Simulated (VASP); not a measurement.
# BW (Cmcm) in VASP: single point with r2SCAN

Aim: the single point of BW with r2SCAN.

Everything below comes from runs of VASP 6.6.1. Logs are shortened: lines on timing, memory, paths and dates and some standing lists are left out, and cuts for length are marked.

### Step 1. The cell of the first run

It takes space group Cmcm (No. 63, orthorhombic). The conventional cell has a = 3.162 Å, b = 8.482 Å, c = 3.095 Å, α = 90.00°, β = 90.00°, γ = 90.00°. B (site symmetry m2m) has 2 B at 1.86 Å and 7 W at 2.32 to 2.50 Å within 2.5 Å. W (site symmetry m2m) has 7 B at 2.32 to 2.50 Å and 10 W at 2.84 to 3.16 Å within 3.2 Å.

### Step 2. Single point, r2SCAN

POSCAR reads:

```
BW
1.0
    1.5809060600     -4.2411156800      0.0000000000
    1.5809060600      4.2411156800      0.0000000000
    0.0000000000      0.0000000000      3.0951265000
B W
2 2
Direct
    0.5610218400      0.4389781600      0.2500000000
    0.4389781600      0.5610218400      0.7500000000
    0.8553852300      0.1446147700      0.2500000000
    0.1446147700      0.8553852300      0.7500000000
```

INCAR.step1 reads:

```
PREC = Accurate ; ENCUT = 1350
ISMEAR = 0 ; SIGMA = 0.1
LREAL = False ; LASPH = True
NELM = 120 ; NBANDS = 25
GGA = PE ; ALGO = Normal
EDIFF = 1E-5 ; LWAVE = True
LCHARG = False ; GGA_COMPAT = False
```

INCAR.step2 reads:

```
PREC = Accurate ; ENCUT = 1350
EDIFF = 1E-6 ; ISMEAR = 0
SIGMA = 0.1 ; LREAL = False
LASPH = True ; NELM = 120
ALGO = Normal ; ISIF = 2
LWAVE = False ; LCHARG = False
METAGGA = R2SCAN ; LMIXTAU = True
NBANDS = 25 ; ISTART = 1
GGA_COMPAT = False
```

KPOINTS reads:

```
Automatic mesh
0
Gamma
  6 6 6
```

Potentials or basis: VASP PAW PBE potentials, release 64 (B_h, W_sv).

Launch:

```
$ cat potpaw_PBE.64/B_h/POTCAR potpaw_PBE.64/W_sv/POTCAR > POTCAR
$ cp INCAR.step1 INCAR
$ mpirun -np 1 vasp_std > vasp.out
$ cp INCAR.step2 INCAR
$ mpirun -np 1 vasp_std > vasp.out
```

OUTCAR:

```text
PREC = Accurate
   ENCUT = 1350
   EDIFF = 1E-6
   ISMEAR = 0
   LREAL = False
   LASPH = True
   NELM = 120
   ISIF = 2
   METAGGA = R2SCAN
   ISTART = 1

 ion  position               nearest neighbor table
   1  0.561  0.439  0.250-   4 2.32   4 2.32   4 2.32   4 2.32   3 2.35   3 2.35
   2  0.439  0.561  0.750-   3 2.32   3 2.32   3 2.32   3 2.32   4 2.35   4 2.35
   3  0.855  0.145  0.250-   2 2.32   2 2.32   2 2.32   2 2.32   1 2.35   1 2.35   4 2.84   4 2.84
                             4 2.84   4 2.84   4 2.90   4 2.90
   4  0.145  0.855  0.750-   1 2.32   1 2.32   1 2.32   1 2.32   2 2.35   2 2.35   3 2.84   3 2.84
                             3 2.84   3 2.84   3 2.90   3 2.90

  LATTYP: Found a base centered orthorhombic cell.
 ALAT       =     3.1618121200
 B/A-ratio  =     2.6827120139
 C/A-ratio  =     0.9789090504

  Lattice vectors:

 A1 = (   1.5809060600,  -4.2411156800,   0.0000000000)
 A2 = (   1.5809060600,   4.2411156800,   0.0000000000)
 A3 = (   0.0000000000,   0.0000000000,   3.0951265000)

Analysis of symmetry for initial positions (statically):
=====================================================================
 Subroutine PRICEL returns:
 Original cell was already a primitive cell.

 Routine SETGRP: Setting up the symmetry group for a
 base centered orthorhombic supercell.

 Subroutine GETGRP returns: Found  8 space group operations
 (whereof  4 operations were pure point group operations)
 out of a pool of  8 trial point group operations.

The static configuration has the point symmetry C_2h.
 The point group associated with its full space group is D_2h.

Analysis of symmetry for dynamics (positions and initial velocities):
=====================================================================
 Subroutine PRICEL returns:
 Original cell was already a primitive cell.

 Routine SETGRP: Setting up the symmetry group for a
 base centered orthorhombic supercell.

 Subroutine GETGRP returns: Found  8 space group operations
 (whereof  4 operations were pure point group operations)
 out of a pool of  8 trial point group operations.

The dynamic configuration has the point symmetry C_2h.
 The point group associated with its full space group is D_2h.

 Subroutine INISYM returns: Found  8 space group operations
 (whereof  4 operations are pure point group operations),
 and found     1 'primitive' translations

----------------------------------------------------------------------------------------

                                     Primitive cell

  volume of cell :      41.5044

  direct lattice vectors                    reciprocal lattice vectors
     1.580906060 -4.241115680  0.000000000     0.316274327 -0.117893507  0.000000000
     1.580906060  4.241115680  0.000000000     0.316274327  0.117893507  0.000000000
     0.000000000  0.000000000  3.095126500     0.000000000  0.000000000  0.323088572

  length of vectors
     4.526182297  4.526182297  3.095126500     0.337532708  0.337532708  0.323088572

  position of ions in fractional coordinates (direct lattice)
     0.561021840  0.438978160  0.250000000
     0.438978160  0.561021840  0.750000000
     0.855385230  0.144614770  0.250000000
     0.144614770  0.855385230  0.750000000

  ion indices of the primitive-cell ions
   primitive index   ion index
                 1           1
                 2           2
                 3           3
                 4           4

----------------------------------------------------------------------------------------

 KPOINTS: Automatic mesh

Automatic generation of k-mesh.
 Grid dimensions read from file:
 generate k-points for:    6    6    6

 Generating k-lattice:

  Cartesian coordinates                     Fractional coordinates (reciprocal lattice)
     0.052712388 -0.019648918  0.000000000     0.166666667  0.000000000  0.000000000
     0.052712388  0.019648918  0.000000000     0.000000000  0.166666667  0.000000000
     0.000000000  0.000000000  0.053848095     0.000000000  0.000000000  0.166666667

  Length of vectors
     0.056255451  0.056255451  0.053848095

  Shift w.r.t. Gamma in fractional coordinates (k-lattice)
     0.000000000  0.000000000  0.000000000

 Subroutine IBZKPT returns following result:
 ===========================================

 Found     52 irreducible k-points:

 Following reciprocal coordinates:
            Coordinates               Weight
  0.000000  0.000000  0.000000      1.000000
  0.166667  0.000000  0.000000      4.000000
  0.333333  0.000000  0.000000      4.000000
  0.500000  0.000000  0.000000      2.000000
  0.166667  0.166667  0.000000      2.000000
  0.333333  0.166667  0.000000      4.000000
[... 16 lines left out ...]
  0.333333  0.333333  0.166667      4.000000
  0.500000  0.333333  0.166667      8.000000
 [... further k-points ...]
   k-points           NKPTS =     52   k-points in BZ     NKDIM =     52   number of bands    NBANDS=     25
   number of dos      NEDOS =    301   number of ions     NIONS =      4
   total plane-waves  NPLWV = 116640
   dimension x,y,z NGX =    54 NGY =   54 NGZ =   40
   dimension x,y,z NGXF=   108 NGYF=  108 NGZF=   80
   ions per type =               2   2
   NGX,Y,Z   is equivalent  to a cutoff of  19.83, 19.83, 21.48 a.u.
   NGXF,Y,Z  is equivalent  to a cutoff of  39.67, 39.67, 42.97 a.u.
 SYSTEM =  unknown system
   PREC   = accura    normal or accurate (medium, high low for compatibility)
   ISTART =      1    job   : 0-new  1-cont  2-samecut
   ICHARG =      0    charge: 1-file 2-atom 10-const
   ISPIN  =      1    spin polarized calculation?
   LNONCOLLINEAR =      F non collinear calculations
   LSORBIT =      F    spin-orbit coupling
   LASPH  =      T    aspherical Exc in radial PAW
   ENCUT  = 1350.0 eV  99.22 Ry    9.96 a.u.  13.56 13.56  9.27*2*pi/ulx,y,z
   NELM   =    120;   NELMIN=  2; NELMDL=  0     # of ELM steps
   EDIFF  = 0.1E-05   stopping-criterion for ELM
   LREAL  =      F    real-space projection
[... 7 lines left out ...]
   TEBEG  =    0.0;   TEEND  =   0.0 temperature during run
   PSTRESS=    0.0 pullay stress
   NELECT =      34.0000    total number of electrons
   NUPDOWN=      -1.0000    fix difference up-down
   EMIN   =  10.00;   EMAX   =-10.00  energy-range for DOS
   EFERMI =   0.00;   METHOD = LEGACY
   ISMEAR =     0;   SIGMA  =   0.10  broadening in eV -4-tet -1-fermi 0-gaus
   EFERMI_NEDOS =   21; number of points for ismear=-14 and -15
   IALGO  =     38    algorithm
   IMIX   =      4    mixing-type and parameters
     AMIX     =   0.40;   BMIX     =  1.00
     AMIX_MAG =   1.60;   BMIX_MAG =  1.00
  volume/ion in A,a.u.               =      10.38        70.02
  Fermi-wavevector in a.u.,A,eV,Ry     =   1.531803  2.894688 31.924992  2.346421
  Thomas-Fermi vector in A             =   2.639097
   LORBIT       =      0    0 simple, 1 ext, 2 COOP (PROOUT), +10 PAW based schemes
   METAGGA = R2SCAN    functional components
   LHFCALC =     F    Hartree Fock is set to
   AEXX    =    0.0000 exact exchange contribution
   IVDW    =     0    specifies the selected vdW correction
   LEPSILON=     F    determine dielectric tensor
   LRPA    =     F    only Hartree local field effects (RPA)
 non-spin polarized calculation
 Gauss-broadening in eV      SIGMA  =   0.10
  energy-cutoff  :     1350.00
  volume of cell :       41.50
 maximum number of plane-waves:      4707
   NGX = 27   NGY = 27   NGZ = 19

 number of electron      34.0000000 magnetization

 Free energy of the ion-electron system (eV)
  ---------------------------------------------------
  ext. energy  EPLUGINS =         0.00000000
  ---------------------------------------------------
  free energy    TOTEN  =      -118.83760679 eV

  energy without entropy =     -118.82928109  energy(sigma->0) =     -118.83344394

 E-fermi :  12.7408     XC(G=0): -15.0522

 val. band max:       12.7051246737   @ k =   0.3333   0.3333   0.0000
 cond. band min:      12.7517780561   @ k =   0.5000   0.5000   0.5000
 fundamental gap:      0.0466533824
 Fermi energy:        12.7408330147

 k-point     1 :       0.0000    0.0000    0.0000
  band No.  band energies     occupation
      1     -63.9018      2.00000
      2     -63.7830      2.00000
      3     -27.9372      2.00000
      4     -27.5343      2.00000
      5     -27.5332      2.00000
      6     -27.2941      2.00000
[... 17 lines left out ...]
     24      20.3037      0.00000
     25      20.6839      0.00000

 k-point     2 :       0.1667    0.0000    0.0000
  band No.  band energies     occupation
      1     -63.8918      2.00000
      2     -63.7876      2.00000
      3     -27.9158      2.00000
      4     -27.6239      2.00000
      5     -27.5014      2.00000
      6     -27.3550      2.00000
[... 17 lines left out ...]
     24      19.2818      0.00000
     25      19.8990      0.00000

 k-point     3 :       0.3333    0.0000    0.0000
  band No.  band energies     occupation
      1     -63.8674      2.00000
      2     -63.8010      2.00000
      3     -27.9082      2.00000
      4     -27.7864      2.00000
      5     -27.4201      2.00000
      6     -27.4191      2.00000
[... 17 lines left out ...]
     24      18.7568      0.00000
     25      20.8064      0.00000

 k-point     4 :       0.5000    0.0000    0.0000
  band No.  band energies     occupation
      1     -63.8486      2.00000
      2     -63.8143      2.00000
      3     -27.9299      2.00000
      4     -27.8632      2.00000
      5     -27.4054      2.00000
      6     -27.3564      2.00000
[... 17 lines left out ...]
     24      18.4034      0.00000
     25      20.9156      0.00000
[... 477 lines left out ...]
 k-point    22 :      -0.1667    0.1667    0.1667
  band No.  band energies     occupation
      1     -63.8847      2.00000
      2     -63.7931      2.00000
      3     -27.8639      2.00000
      4     -27.5489      2.00000
      5     -27.5277      2.00000
      6     -27.3095      2.00000
[... 17 lines left out ...]
     24      18.8422      0.00000
     25      19.0428      0.00000

 k-point    23 :       0.3333    0.3333    0.1667
  band No.  band energies     occupation
      1     -63.8340      2.00000
      2     -63.8273      2.00000
      3     -27.8668      2.00000
      4     -27.7348      2.00000
      5     -27.5865      2.00000
      6     -27.3271      2.00000
[... 17 lines left out ...]
     24      18.9511      0.00000
     25      21.4973      0.00000

 k-point    24 :       0.5000    0.3333    0.1667
  band No.  band energies     occupation
      1     -63.8563      2.00000
      2     -63.8161      2.00000
      3     -27.7579      2.00000
      4     -27.6704      2.00000
      5     -27.5821      2.00000
      6     -27.2999      2.00000
[... 17 lines left out ...]
     24      18.7108      0.00000
     25      19.9487      0.00000

 [... further k-points ...]
[... 5 lines left out ...]
  --------------------------------------------------------------------------------------
  -------------------------------------------------------------------------------------
  Total       -0.2085043      0.0704921      0.1729826      0.0000000      0.0000000      0.0000000
  in kB       -8.0487980      2.7211747      6.6775714      0.0000000      0.0000000      0.0000000
  external PRESSURE =       0.4499827 kB  Pullay stress =       0.0000000 kB

 VOLUME and BASIS-vectors are now :
 -----------------------------------------------------------------------------
  energy-cutoff  :     1350.00
  volume of cell :       41.50
      direct lattice vectors                 reciprocal lattice vectors
     1.580906060 -4.241115680  0.000000000     0.316274327 -0.117893507  0.000000000
     1.580906060  4.241115680  0.000000000     0.316274327  0.117893507  0.000000000
     0.000000000  0.000000000  3.095126500     0.000000000  0.000000000  0.323088572

 POSITION                                       TOTAL-FORCE (eV/Angst)
 -----------------------------------------------------------------------------------
      1.58091     -0.51760      0.77378         0.000000     -0.031944     -0.000000
      1.58091      0.51760      2.32134         0.000000      0.031944     -0.000000
      1.58091     -3.01446      0.77378         0.000000     -0.041735      0.000000
      1.58091      3.01446      2.32134         0.000000      0.041735      0.000000
 -----------------------------------------------------------------------------------
    total drift:                                0.000000      0.000000     -0.000000

  FREE ENERGIE OF THE ION-ELECTRON SYSTEM (eV)
  ---------------------------------------------------
  free  energy   TOTEN  =      -118.8376067892 eV

  energy  without entropy=     -118.8292810858  energy(sigma->0) =     -118.83344394
```

Run time: 6.7 min. Hardware: 1 thread of Intel Xeon 6975P-C (Granite Rapids), shared host; peak memory 0.51 GiB.

What came out:

```yaml
Free_energy: -118.8376 eV
Pressure: 0.0 GPa
Largest_force: 0.042 eV/Å
Band_gap_on_the_k_mesh: zero (bands 17 and 18 overlap by 3.92 eV)
```

Forces on the atoms (eV/Å):
```
B    0.000 -0.032  0.000
B    0.000  0.032  0.000
W    0.000 -0.042  0.000
W    0.000  0.042  0.000
```

Levels at points of the mesh, in eV from the Fermi level:
| k point | band 15 | band 16 | band 17 | band 18 | band 19 | band 20 |
| --- | --- | --- | --- | --- | --- | --- |
| (0.00, 0.00, 0.00) | -2.94 | -1.42 | -0.79 | -0.07 | 1.12 | 1.31 |
| (0.50, 0.00, 0.00) | -3.31 | -2.65 | -0.68 | -0.12 | 1.41 | 1.65 |
| (0.50, 0.50, 0.00) | -3.78 | -0.76 | -0.27 | 0.86 | 0.91 | 2.09 |
| (0.00, 0.00, 0.50) | -4.10 | -4.10 | 2.19 | 2.19 | 2.60 | 2.60 |
| (0.50, 0.00, 0.50) | -3.47 | -3.47 | 2.42 | 2.42 | 2.96 | 2.96 |
| (0.50, 0.50, 0.50) | -3.44 | -3.44 | -1.26 | -1.26 | 0.01 | 0.01 |

Caveat: the PAW data sets were made with another functional, which shifts forces and pressure a little; spin-orbit coupling is left out, which moves the levels of the heavy elements.

The gap in the log of VASP goes by the Fermi energy; the results here count the filled bands.